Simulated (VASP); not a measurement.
# Gap, carriers and strain in NaH, part 2 of 6

Aim: the gap of NaH, the masses at its band edges and their response to strain. The start is a cell from a database of measured crystal structures.

VASP 6.6.1, plane waves and PAW; the level of theory is named at each step.

So far, least gap on mesh and path (eV): step 3 (bands on a dense mesh) 3.52.

## (4) Effective masses

Level of this step: PBEsol; plane waves and PAW (Na_pv, H) (VASP).

Masses follow from the curvature at each edge; two step lengths test the parabola and the numerical noise.

Contents of INCAR:

```
SYSTEM = NaH
PREC = Accurate
ENCUT = 400
EDIFF = 1E-08
NELM = 100
ISMEAR = 0
SIGMA = 0.02
LREAL = .FALSE.
ALGO = Normal
GGA = PS
NBANDS = 10
LORBIT = 11
LWAVE = .FALSE.
LCHARG = .FALSE.
KPAR = 4
```

Contents of POSCAR:

```
NaH
1.0
    0.0000000000      2.4400000000      2.4400000000
    2.4400000000      0.0000000000      2.4400000000
    2.4400000000      2.4400000000      0.0000000000
Na H
1 1
Direct
    0.0000000000      0.0000000000      0.0000000000
    0.5000000000      0.5000000000      0.5000000000
```

Contents of KPOINTS:

```
Automatic mesh
0
Gamma
10 10 10
0 0 0
```

Contents of KPOINTS_OPT:

```
points round the band edges
26
Reciprocal
  0.5000000000   0.2500000000   0.7500000000 1
  0.5000000000   0.0000000000   0.0000000000 1
  0.5000000000   0.2468932955   0.7468932955 1
  0.5000000000   0.2531067045   0.7531067045 1
  0.4968932955   0.2500000000   0.7468932955 1
  0.5031067045   0.2500000000   0.7531067045 1
  0.4968932955   0.2468932955   0.7500000000 1
  0.5031067045   0.2531067045   0.7500000000 1
  0.5000000000   0.2383498582   0.7383498582 1
  0.5000000000   0.2616501418   0.7616501418 1
  0.4883498582   0.2500000000   0.7383498582 1
  0.5116501418   0.2500000000   0.7616501418 1
  0.4883498582   0.2383498582   0.7500000000 1
  0.5116501418   0.2616501418   0.7500000000 1
  0.5000000000  -0.0031067045  -0.0031067045 1
  0.5000000000   0.0031067045   0.0031067045 1
  0.4968932955   0.0000000000  -0.0031067045 1
  0.5031067045   0.0000000000   0.0031067045 1
  0.4968932955  -0.0031067045   0.0000000000 1
  0.5031067045   0.0031067045   0.0000000000 1
  0.5000000000  -0.0116501418  -0.0116501418 1
  0.5000000000   0.0116501418   0.0116501418 1
  0.4883498582   0.0000000000  -0.0116501418 1
  0.5116501418   0.0000000000   0.0116501418 1
  0.4883498582  -0.0116501418   0.0000000000 1
  0.5116501418   0.0116501418   0.0000000000 1
```

PAW data sets: Na_pv and H (PBE family, release 64).

Run with:

```sh
> mpirun -np 4 vasp_std
```

What it wrote:

```text
[... set-up lines as in an earlier step ...]
 entering main loop
       N       E                     dE             d eps       ncg     rms          rms(c)
[... 11 cycles as in an earlier step ...]
DAV:  12    -0.507784359597E+01   -0.10213E-06   -0.15271E-07  1048   0.220E-03    0.178E-04
DAV:  13    -0.507784361072E+01   -0.14745E-07   -0.67873E-09   842   0.533E-04    0.103E-04
DAV:  14    -0.507784361447E+01   -0.37464E-08   -0.24589E-10   544   0.121E-04
   1 F= -.50778436E+01 E0= -.50778436E+01  d E =-.139470E-19
 Start KPOINTS_OPT (optional k-point list driver)
k-point batch [1-26\26]
       N       E                     dE             ncg
DAV:   1    -0.274306255200E+04   -0.10149E+05      524
DAV:   2    -0.353642772316E+04   -0.79337E+03      538
DAV:   3    -0.355667847460E+04   -0.20251E+02      624
DAV:   4    -0.355679657195E+04   -0.11810E+00      638
DAV:   5    -0.355679754070E+04   -0.96875E-03      580
DAV:   6    -0.355679755448E+04   -0.13781E-04      612
DAV:   7    -0.355679755468E+04   -0.20248E-06      642
DAV:   8    -0.355679755469E+04   -0.39327E-08      594
```

It took 3.8 s on 4 MPI ranks of AMD EPYC 7R13 (Zen 3), shared host; peak memory 0.44 GiB.

OUTCAR, selected parts (step 4):

```text
The static configuration has the point symmetry O_h .

 Found     47 irreducible k-points:

   NELECT =       8.0000    total number of electrons

 E-fermi :  -1.0775

 k-point     1 :       0.0000    0.0000    0.0000
  band No.  band energies     occupation
      1     -23.2315      2.00000
      2     -23.2315      2.00000
      3     -23.2315      2.00000
      4      -4.8238      2.00000
      5       8.9782      0.00000
      6      13.9977      0.00000
      7      13.9977      0.00000
      8      13.9977      0.00000
      9      14.8771      0.00000
    ...

 k-point     2 :       0.1000    0.0000    0.0000
  band No.  band energies     occupation
      1     -23.2400      2.00000
      2     -23.2326      2.00000
      3     -23.2325      2.00000
      4      -4.6534      2.00000
      5       8.4209      0.00000
      6      11.8892      0.00000
      7      13.3976      0.00000
      8      13.3976      0.00000
      9      15.6229      0.00000
    ...

  Total       -0.2997465     -0.2997465     -0.2997465      0.0000000      0.0000000     -0.0000000
  in kB      -16.5297085    -16.5297085    -16.5297085      0.0000000      0.0000000     -0.0000000
  external PRESSURE =     -16.5297085 kB  Pullay stress =       0.0000000 kB

 POSITION                                       TOTAL-FORCE (eV/Angst)
 -----------------------------------------------------------------------------------
      0.00000      0.00000      0.00000         0.000000      0.000000      0.000000
      2.44000      2.44000      2.44000        -0.000000     -0.000000     -0.000000
 -----------------------------------------------------------------------------------
    total drift:                                0.000000     -0.000000     -0.000000

  FREE ENERGIE OF THE ION-ELECTRON SYSTEM (eV)
  ---------------------------------------------------
  free  energy   TOTEN  =        -5.0778436145 eV

  energy  without entropy=       -5.0778436145  energy(sigma->0) =       -5.07784361

[... 9 parts as in an earlier step ...]

[... 5 further parts left out ...]
```

Numbers from this step:

```
SCF cycles            : 14
bands                 : 10
irreducible k-points  : 47
Fermi energy          : -1.077 eV
pressure              : -1.653 GPa
least direct gap at k : 0.5, 0, 0
```

Central differences; holes have negative curvature. Effective masses along the Cartesian axes:

| edge | band from the gap | direction | step (Å⁻¹) | mass (electron masses) |
| --- | --- | --- | --- | --- |
| VBM | -1 | x | 0.008 | -3.467 |
| VBM | -1 | y | 0.008 | -1.077 |
| VBM | -1 | z | 0.008 | -1.077 |
| VBM | -1 | x | 0.03 | -3.474 |
| VBM | -1 | y | 0.03 | -1.16 |
| VBM | -1 | z | 0.03 | -1.16 |
| CBM | 1 | x | 0.008 | 0.4647 |
| CBM | 1 | y | 0.008 | 0.4647 |
| CBM | 1 | z | 0.008 | 0.4647 |
| CBM | 1 | x | 0.03 | 0.4651 |
| CBM | 1 | y | 0.03 | 0.4651 |
| CBM | 1 | z | 0.03 | 0.4651 |

The run ends at a pressure of -1.65 GPa.

## (5) Dielectric tensor, Born charges and zone-centre modes

Perturbation theory gives the screening, the Born charges and the zone-centre modes; it wants a tight threshold.

INCAR: that of step 4 with these lines changed.

```diff
@@ -15 +15,3 @@
 KPAR = 4
+IBRION = 8
+LEPSILON = .TRUE.
```

POSCAR is that of step 4.

Contents of KPOINTS:

```
Automatic mesh
0
Gamma
14 14 14
0 0 0
```

Run with:

```sh
> mpirun -np 4 vasp_std
```

What it wrote:

```text
[... set-up lines as in an earlier step ...]
 entering main loop
       N       E                     dE             d eps       ncg     rms          rms(c)
DAV:   1     0.278305007806E+02    0.27831E+02   -0.41603E+03  2130   0.668E+02
DAV:   2    -0.454302965589E+01   -0.32374E+02   -0.32065E+02  2156   0.165E+02
DAV:   3    -0.544182474497E+01   -0.89880E+00   -0.89807E+00  2532   0.292E+01
DAV:   4    -0.544717252378E+01   -0.53478E-02   -0.53473E-02  2368   0.219E+00
DAV:   5    -0.544722745891E+01   -0.54935E-04   -0.54935E-04  2350   0.224E-01    0.286E+00
DAV:   6    -0.515397495055E+01    0.29325E+00   -0.31185E-01  2526   0.344E+00    0.132E+00
DAV:   7    -0.507530267451E+01    0.78672E-01   -0.27643E-01  2308   0.238E+00    0.329E-01
DAV:   8    -0.507788345444E+01   -0.25808E-02   -0.66815E-03  2268   0.103E+00    0.588E-02
DAV:   9    -0.507787085433E+01    0.12600E-04   -0.67933E-04  2604   0.335E-01    0.174E-02
DAV:  10    -0.507786299400E+01    0.78603E-05   -0.35880E-05  2296   0.436E-02    0.291E-03
DAV:  11    -0.507786400463E+01   -0.10106E-05   -0.13149E-06  2394   0.683E-03    0.226E-03
DAV:  12    -0.507786410864E+01   -0.10401E-06   -0.14807E-07  2294   0.218E-03    0.170E-04
DAV:  13    -0.507786412390E+01   -0.15260E-07   -0.66030E-09  1922   0.524E-04    0.100E-04
DAV:  14    -0.507786412795E+01   -0.40502E-08   -0.23115E-10  1168   0.113E-04
   1 F= -.50778641E+01 E0= -.50778641E+01  d E =-.705645E-18
 Linear response reoptimize wavefunctions to high precision
DAV:   1    -0.507786412868E+01   -0.73169E-09   -0.28246E-11  1280   0.407E-05
DAV:   2    -0.507786412867E+01    0.75033E-11   -0.17464E-12  1120   0.184E-05
 Linear response G [H, r] |phi>, progress :
  Direction:   1
       N       E                     dE             d eps       ncg     rms
RMM:   1    -0.188208373049E+02   -0.18821E+02   -0.23069E+02  2846   0.119E+02
RMM:   2    -0.214766890668E+02   -0.26559E+01   -0.47805E+00  4063   0.202E+01
RMM:   3    -0.215057905451E+02   -0.29101E-01   -0.12863E-01  3954   0.289E+00
RMM:   4    -0.215066860718E+02   -0.89553E-03   -0.91816E-03  4023   0.650E-01
RMM:   5    -0.215067516627E+02   -0.65591E-04   -0.11316E-03  4102   0.180E-01
RMM:   6    -0.215067584439E+02   -0.67811E-05   -0.30239E-04  4086   0.528E-02
RMM:   7    -0.215067580027E+02    0.44116E-06   -0.57976E-05  4162   0.165E-02
RMM:   8    -0.215067566842E+02    0.13185E-05   -0.12747E-05  3972   0.635E-03
RMM:   9    -0.215067568899E+02   -0.20578E-06   -0.10032E-05  3580   0.313E-03
RMM:  10    -0.215067568120E+02    0.77982E-07   -0.80949E-06  2786   0.175E-03
RMM:  11    -0.215067565501E+02    0.26189E-06   -0.55084E-06  2341   0.127E-03
RMM:  12    -0.215067566810E+02   -0.13097E-06   -0.51400E-06  1981   0.102E-03
RMM:  13    -0.215067569104E+02   -0.22937E-06   -0.20048E-05  1808   0.920E-04
RMM:  14    -0.215067566712E+02    0.23927E-06   -0.13315E-05  1675   0.862E-04
RMM:  15    -0.215067568498E+02   -0.17866E-06   -0.11497E-05  1539   0.824E-04
RMM:  16    -0.215067565967E+02    0.25310E-06   -0.76079E-06  1458   0.814E-04
RMM:  17    -0.215067567636E+02   -0.16687E-06   -0.80193E-06  1393   0.786E-04
 Linear response G [H, r] |phi>, progress :
  Direction:   2
       N       E                     dE             d eps       ncg     rms
RMM:   1    -0.192362972886E+02   -0.19236E+02   -0.24130E+02  2782   0.112E+02
RMM:   2    -0.212593098397E+02   -0.20230E+01   -0.43959E+00  4027   0.184E+01
RMM:   3    -0.212834123329E+02   -0.24102E-01   -0.12831E-01  3998   0.282E+00
RMM:   4    -0.212842620659E+02   -0.84973E-03   -0.90654E-03  4080   0.615E-01
RMM:   5    -0.212843301280E+02   -0.68062E-04   -0.11802E-03  4176   0.175E-01
RMM:   6    -0.212843325516E+02   -0.24236E-05   -0.21181E-04  4155   0.471E-02
RMM:   7    -0.212843321592E+02    0.39240E-06   -0.35993E-05  4274   0.149E-02
RMM:   8    -0.212843317524E+02    0.40683E-06   -0.57607E-06  4112   0.533E-03
RMM:   9    -0.212843317637E+02   -0.11251E-07   -0.16713E-06  3791   0.243E-03
RMM:  10    -0.212843319603E+02   -0.19669E-06   -0.26621E-06  2969   0.146E-03
RMM:  11    -0.212843318718E+02    0.88578E-07   -0.16649E-06  2435   0.998E-04
RMM:  12    -0.212843318560E+02    0.15806E-07   -0.30850E-07  2085   0.804E-04
RMM:  13    -0.212843318529E+02    0.30770E-08   -0.22482E-06  1832   0.730E-04
RMM:  14    -0.212843319453E+02   -0.92413E-07   -0.45441E-06  1663   0.684E-04
RMM:  15    -0.212843318076E+02    0.13773E-06   -0.24163E-06  1541   0.656E-04
RMM:  16    -0.212843318589E+02   -0.51298E-07   -0.21782E-06  1500   0.637E-04
RMM:  17    -0.212843318282E+02    0.30634E-07   -0.14767E-06  1462   0.625E-04
 Linear response G [H, r] |phi>, progress :
  Direction:   3
       N       E                     dE             d eps       ncg     rms
RMM:   1    -0.217887106797E+02   -0.21789E+02   -0.25031E+02  2744   0.110E+02
RMM:   2    -0.244681263557E+02   -0.26794E+01   -0.38331E+00  3942   0.172E+01
RMM:   3    -0.244864216011E+02   -0.18295E-01   -0.10828E-01  3953   0.270E+00
RMM:   4    -0.244872268397E+02   -0.80524E-03   -0.61174E-03  3996   0.534E-01
RMM:   5    -0.244872541911E+02   -0.27351E-04   -0.58941E-04  4103   0.132E-01
RMM:   6    -0.244872568199E+02   -0.26288E-05   -0.87468E-05  3978   0.304E-02
RMM:   7    -0.244872567501E+02    0.69848E-07   -0.13408E-05  4017   0.868E-03
RMM:   8    -0.244872566240E+02    0.12607E-06   -0.22962E-06  3737   0.257E-03
RMM:   9    -0.244872565708E+02    0.53179E-07   -0.61931E-07  3422   0.111E-03
RMM:  10    -0.244872566614E+02   -0.90608E-07   -0.12167E-06  2636   0.603E-04
RMM:  11    -0.244872565974E+02    0.64031E-07   -0.50636E-07  2128   0.387E-04
RMM:  12    -0.244872566354E+02   -0.37970E-07   -0.24055E-06  1830   0.325E-04
RMM:  13    -0.244872566256E+02    0.97610E-08   -0.92291E-07  1561   0.292E-04
RMM:  14    -0.244872566401E+02   -0.14489E-07   -0.18586E-06  1398   0.276E-04
RMM:  15    -0.244872566072E+02    0.32921E-07   -0.11179E-06  1284   0.267E-04
RMM:  16    -0.244872566646E+02   -0.57463E-07   -0.15531E-06  1198   0.264E-04
RMM:  17    -0.244872566020E+02    0.62661E-07   -0.84826E-07  1166   0.258E-04
 Linear response to external field (no local field effect), progress :
  Direction:   1
       N       E                     dE             d eps       ncg     rms          rms(c)
RMM:   1    -0.143720915631E+00   -0.14372E+00   -0.27883E-01  2540   0.304E+00
RMM:   2    -0.147420420120E+00   -0.36995E-02   -0.40225E-03  4070   0.436E-01
RMM:   3    -0.147444112361E+00   -0.23692E-04   -0.96702E-05  4061   0.675E-02
RMM:   4    -0.147444763353E+00   -0.65099E-06   -0.27068E-06  4099   0.113E-02
RMM:   5    -0.147444788041E+00   -0.24688E-07   -0.11894E-07  4131   0.227E-03
[...]
dielectric tensor                  component  1 :     2.837    -1.273    -1.087
 Linear response to external field (no local field effect), progress :
  Direction:   2
       N       E                     dE             d eps       ncg     rms          rms(c)
RMM:   1    -0.127309084808E+00   -0.12731E+00   -0.27047E-01  2511   0.294E+00
RMM:   2    -0.131194158784E+00   -0.38851E-02   -0.40117E-03  4071   0.440E-01
RMM:   3    -0.131217584932E+00   -0.23426E-04   -0.94002E-05  4103   0.649E-02
RMM:   4    -0.131218089950E+00   -0.50502E-06   -0.27106E-06  4105   0.100E-02
RMM:   5    -0.131218108583E+00   -0.18634E-07   -0.10221E-07  4203   0.208E-03
RMM:   6    -0.131218109351E+00   -0.76713E-09   -0.26182E-09  3869   0.344E-04
 change of polarisation eV/A/(eV/A) component  2 :    -0.204     0.262     0.209
 dielectric tensor                  component  2 :    -1.273     2.635     1.301
 Linear response to external field (no local field effect), progress :
  Direction:   3
       N       E                     dE             d eps       ncg     rms          rms(c)
RMM:   1    -0.276045166583E+00   -0.27605E+00   -0.47661E-01  2546   0.333E+00
RMM:   2    -0.280621997176E+00   -0.45768E-02   -0.40224E-03  3976   0.425E-01
RMM:   3    -0.280647500874E+00   -0.25504E-04   -0.90237E-05  3969   0.659E-02
RMM:   4    -0.280648076500E+00   -0.57563E-06   -0.25620E-06  3989   0.112E-02
RMM:   5    -0.280648098956E+00   -0.22456E-07   -0.89246E-08  4010   0.207E-03
RMM:   6    -0.280648099889E+00   -0.93313E-09   -0.38538E-09  3726   0.374E-04
 change of polarisation eV/A/(eV/A) component  3 :    -0.174     0.209     0.561
 dielectric tensor                  component  3 :    -1.087     1.301     4.496
 Linear response to external field, progress :
  Direction:   1
       N       E                     dE             d eps       ncg     rms          rms(c)
RMM:   1    -0.182358344158E+00   -0.18236E+00   -0.34197E-01  5934   0.311E+00
RMM:   2    -0.186412044693E+00   -0.40537E-02   -0.40157E-03  9396   0.433E-01    0.530E-01
RMM:   3    -0.185306696068E+00    0.11053E-02   -0.15453E-03  9059   0.193E-01    0.320E-01
RMM:   4    -0.203390850227E+00   -0.18084E-01   -0.37681E-03  8834   0.314E-01    0.322E-02
RMM:   5    -0.205445825779E+00   -0.20550E-02   -0.84455E-05  9233   0.558E-02    0.301E-03
RMM:   6    -0.205502047214E+00   -0.56221E-04   -0.24967E-06  9016   0.830E-03    0.101E-03
RMM:   7    -0.205454904880E+00    0.47142E-04   -0.88520E-08  9037   0.204E-03    0.378E-04
RMM:   8    -0.205484528679E+00   -0.29624E-04   -0.84387E-09  9566   0.679E-04    0.933E-05
RMM:   9    -0.205480343700E+00    0.41850E-05   -0.33555E-10  8755   0.148E-04    0.229E-05
RMM:  10    -0.205479046551E+00    0.12971E-05   -0.15667E-10  5445   0.411E-05    0.225E-06
 change of polarisation eV/A/(eV/A) component  1 :     0.360    -0.101    -0.065
 dielectric tensor                  component  1 :     3.239    -0.631    -0.404
 Linear response to external field, progress :
  Direction:   2
       N       E                     dE             d eps       ncg     rms          rms(c)
RMM:   1    -0.182358411968E+00   -0.18236E+00   -0.34197E-01  5942   0.311E+00
RMM:   2    -0.186412104721E+00   -0.40537E-02   -0.40193E-03  9415   0.433E-01    0.530E-01
RMM:   3    -0.185307247789E+00    0.11049E-02   -0.15454E-03  9068   0.193E-01    0.320E-01
RMM:   4    -0.203390501932E+00   -0.18083E-01   -0.37687E-03  8854   0.314E-01    0.322E-02
RMM:   5    -0.205447484320E+00   -0.20570E-02   -0.84474E-05  9244   0.558E-02    0.301E-03
RMM:   6    -0.205502020967E+00   -0.54537E-04   -0.24897E-06  9028   0.828E-03    0.101E-03
RMM:   7    -0.205454940685E+00    0.47080E-04   -0.88518E-08  9040   0.204E-03    0.377E-04
RMM:   8    -0.205484388566E+00   -0.29448E-04   -0.83837E-09  9564   0.678E-04    0.921E-05
RMM:   9    -0.205480286813E+00    0.41018E-05   -0.38980E-10  8759   0.147E-04    0.232E-05
RMM:  10    -0.205479017629E+00    0.12692E-05   -0.55950E-11  5508   0.410E-05    0.207E-06
 change of polarisation eV/A/(eV/A) component  2 :    -0.068     0.360    -0.008
 dielectric tensor                  component  2 :    -0.425     3.239    -0.050
 Linear response to external field, progress :
  Direction:   3
       N       E                     dE             d eps       ncg     rms          rms(c)
RMM:   1    -0.182358429820E+00   -0.18236E+00   -0.34197E-01  5939   0.311E+00
RMM:   2    -0.186412121510E+00   -0.40537E-02   -0.40197E-03  9416   0.433E-01    0.530E-01
RMM:   3    -0.185307356293E+00    0.11048E-02   -0.15454E-03  9070   0.193E-01    0.320E-01
RMM:   4    -0.203390426811E+00   -0.18083E-01   -0.37689E-03  8852   0.314E-01    0.322E-02
RMM:   5    -0.205447542336E+00   -0.20571E-02   -0.84533E-05  9246   0.558E-02    0.301E-03
RMM:   6    -0.205502047217E+00   -0.54505E-04   -0.24906E-06  9025   0.829E-03    0.101E-03
RMM:   7    -0.205454927790E+00    0.47119E-04   -0.88553E-08  9047   0.204E-03    0.377E-04
RMM:   8    -0.205484397814E+00   -0.29470E-04   -0.83821E-09  9579   0.678E-04    0.922E-05
RMM:   9    -0.205480289403E+00    0.41084E-05   -0.39711E-10  8739   0.147E-04    0.232E-05
RMM:  10    -0.205479021490E+00    0.12679E-05   -0.12041E-10  5475   0.409E-05    0.207E-06
 change of polarisation eV/A/(eV/A) component  3 :    -0.014    -0.044     0.360
 dielectric tensor                  component  3 :    -0.085    -0.271     3.239
 Linear response DOF=           2
 Linear response progress:
  Degree of freedom:   1/  2
       N       E                     dE             d eps       ncg     rms          rms(c)
RMM:   1    -0.157778086206E+00   -0.15778E+00   -0.35696E-01  4981   0.570E+00
RMM:   2    -0.161623858448E+00   -0.38458E-02   -0.17444E-02  8300   0.122E+00    0.106E-02
RMM:   3    -0.161757850061E+00   -0.13399E-03   -0.46811E-04  9662   0.192E-01    0.378E-03
RMM:   4    -0.161788313147E+00   -0.30463E-04   -0.17769E-05  9633   0.384E-02    0.205E-03
RMM:   5    -0.161807898388E+00   -0.19585E-04   -0.15430E-06  9356   0.105E-02    0.579E-04
RMM:   6    -0.161809691071E+00   -0.17927E-05   -0.16057E-07  9589   0.278E-03    0.112E-04
RMM:   7    -0.161809753497E+00   -0.62426E-07   -0.29635E-08  9797   0.102E-03    0.634E-05
RMM:   8    -0.161809876241E+00   -0.12274E-06   -0.64960E-09 10032   0.305E-04    0.205E-05
RMM:   9    -0.161809910804E+00   -0.34563E-07    0.20820E-08 10487   0.121E-04    0.822E-06
RMM:  10    -0.161809933653E+00   -0.22849E-07    0.25520E-08 10526   0.474E-05    0.240E-06
RMM:  11    -0.161809963074E+00   -0.29421E-07    0.39343E-08 10116   0.270E-05    0.114E-06
RMM:  12    -0.161809960801E+00    0.22728E-08    0.31057E-08  8141   0.176E-05    0.327E-07
 first order change of Fermi-energy   0.14053E-03
 force on displaced ion       1 direction 1 :  -0.732   0.000   0.000
 Born effective charge ion    1 direction 1 :   0.974   0.000   0.000
 Linear response progress:
  Degree of freedom:   2/  2
       N       E                     dE             d eps       ncg     rms          rms(c)
RMM:   1    -0.154380924813E-01   -0.15438E-01   -0.40551E-03  9097   0.379E-01
RMM:   2    -0.155257369625E-01   -0.87644E-04   -0.96527E-05  8771   0.427E-02    0.712E-02
RMM:   3    -0.159124635482E-01   -0.38673E-03   -0.19310E-05  8911   0.236E-02    0.418E-02
RMM:   4    -0.167280550677E-01   -0.81559E-03   -0.43493E-05  8846   0.334E-02    0.250E-03
RMM:   5    -0.167345106735E-01   -0.64556E-05   -0.73935E-07  8334   0.588E-03    0.557E-04
RMM:   6    -0.167310657981E-01    0.34449E-05   -0.33816E-08  9218   0.163E-03    0.140E-04
RMM:   7    -0.167300330737E-01    0.10327E-05   -0.16716E-09  9505   0.301E-04    0.213E-05
RMM:   8    -0.167302871064E-01   -0.25403E-06   -0.12217E-10  9365   0.668E-05    0.865E-06
RMM:   9    -0.167303303091E-01   -0.43203E-07   -0.43060E-11  8827   0.148E-05    0.805E-07
RMM:  10    -0.167303332298E-01   -0.29207E-08   -0.37527E-11  9540   0.623E-06    0.250E-07
 first order change of Fermi-energy  -0.86914E-04
 force on displaced ion       2 direction 1 :  -0.779   0.000   0.000
 Born effective charge ion    2 direction 1 :  -0.973   0.000   0.000
 Born effective charges drift removed
 Linear response finished
```

It took 91 s on 4 MPI ranks; peak memory 0.9 GiB.

(Part 2 of 6 ends here.)

[Lines on the potential files, build, host, timing and source positions are cut from VASP's logs without a mark.]

[Logs are printed without paths, hosts, clocks, repeated set-up lines and the standing remarks that a program may print on its own settings, such as how far it seeks lower states.]

[Hosts, paths, dates, database ids (printed as entryN), source tags and the programs' standing remarks are cut or masked in the printed files.]

[In band tables of VASP the shares of atoms and orbitals are scaled to a sum of 1 inside the atoms' spheres.]
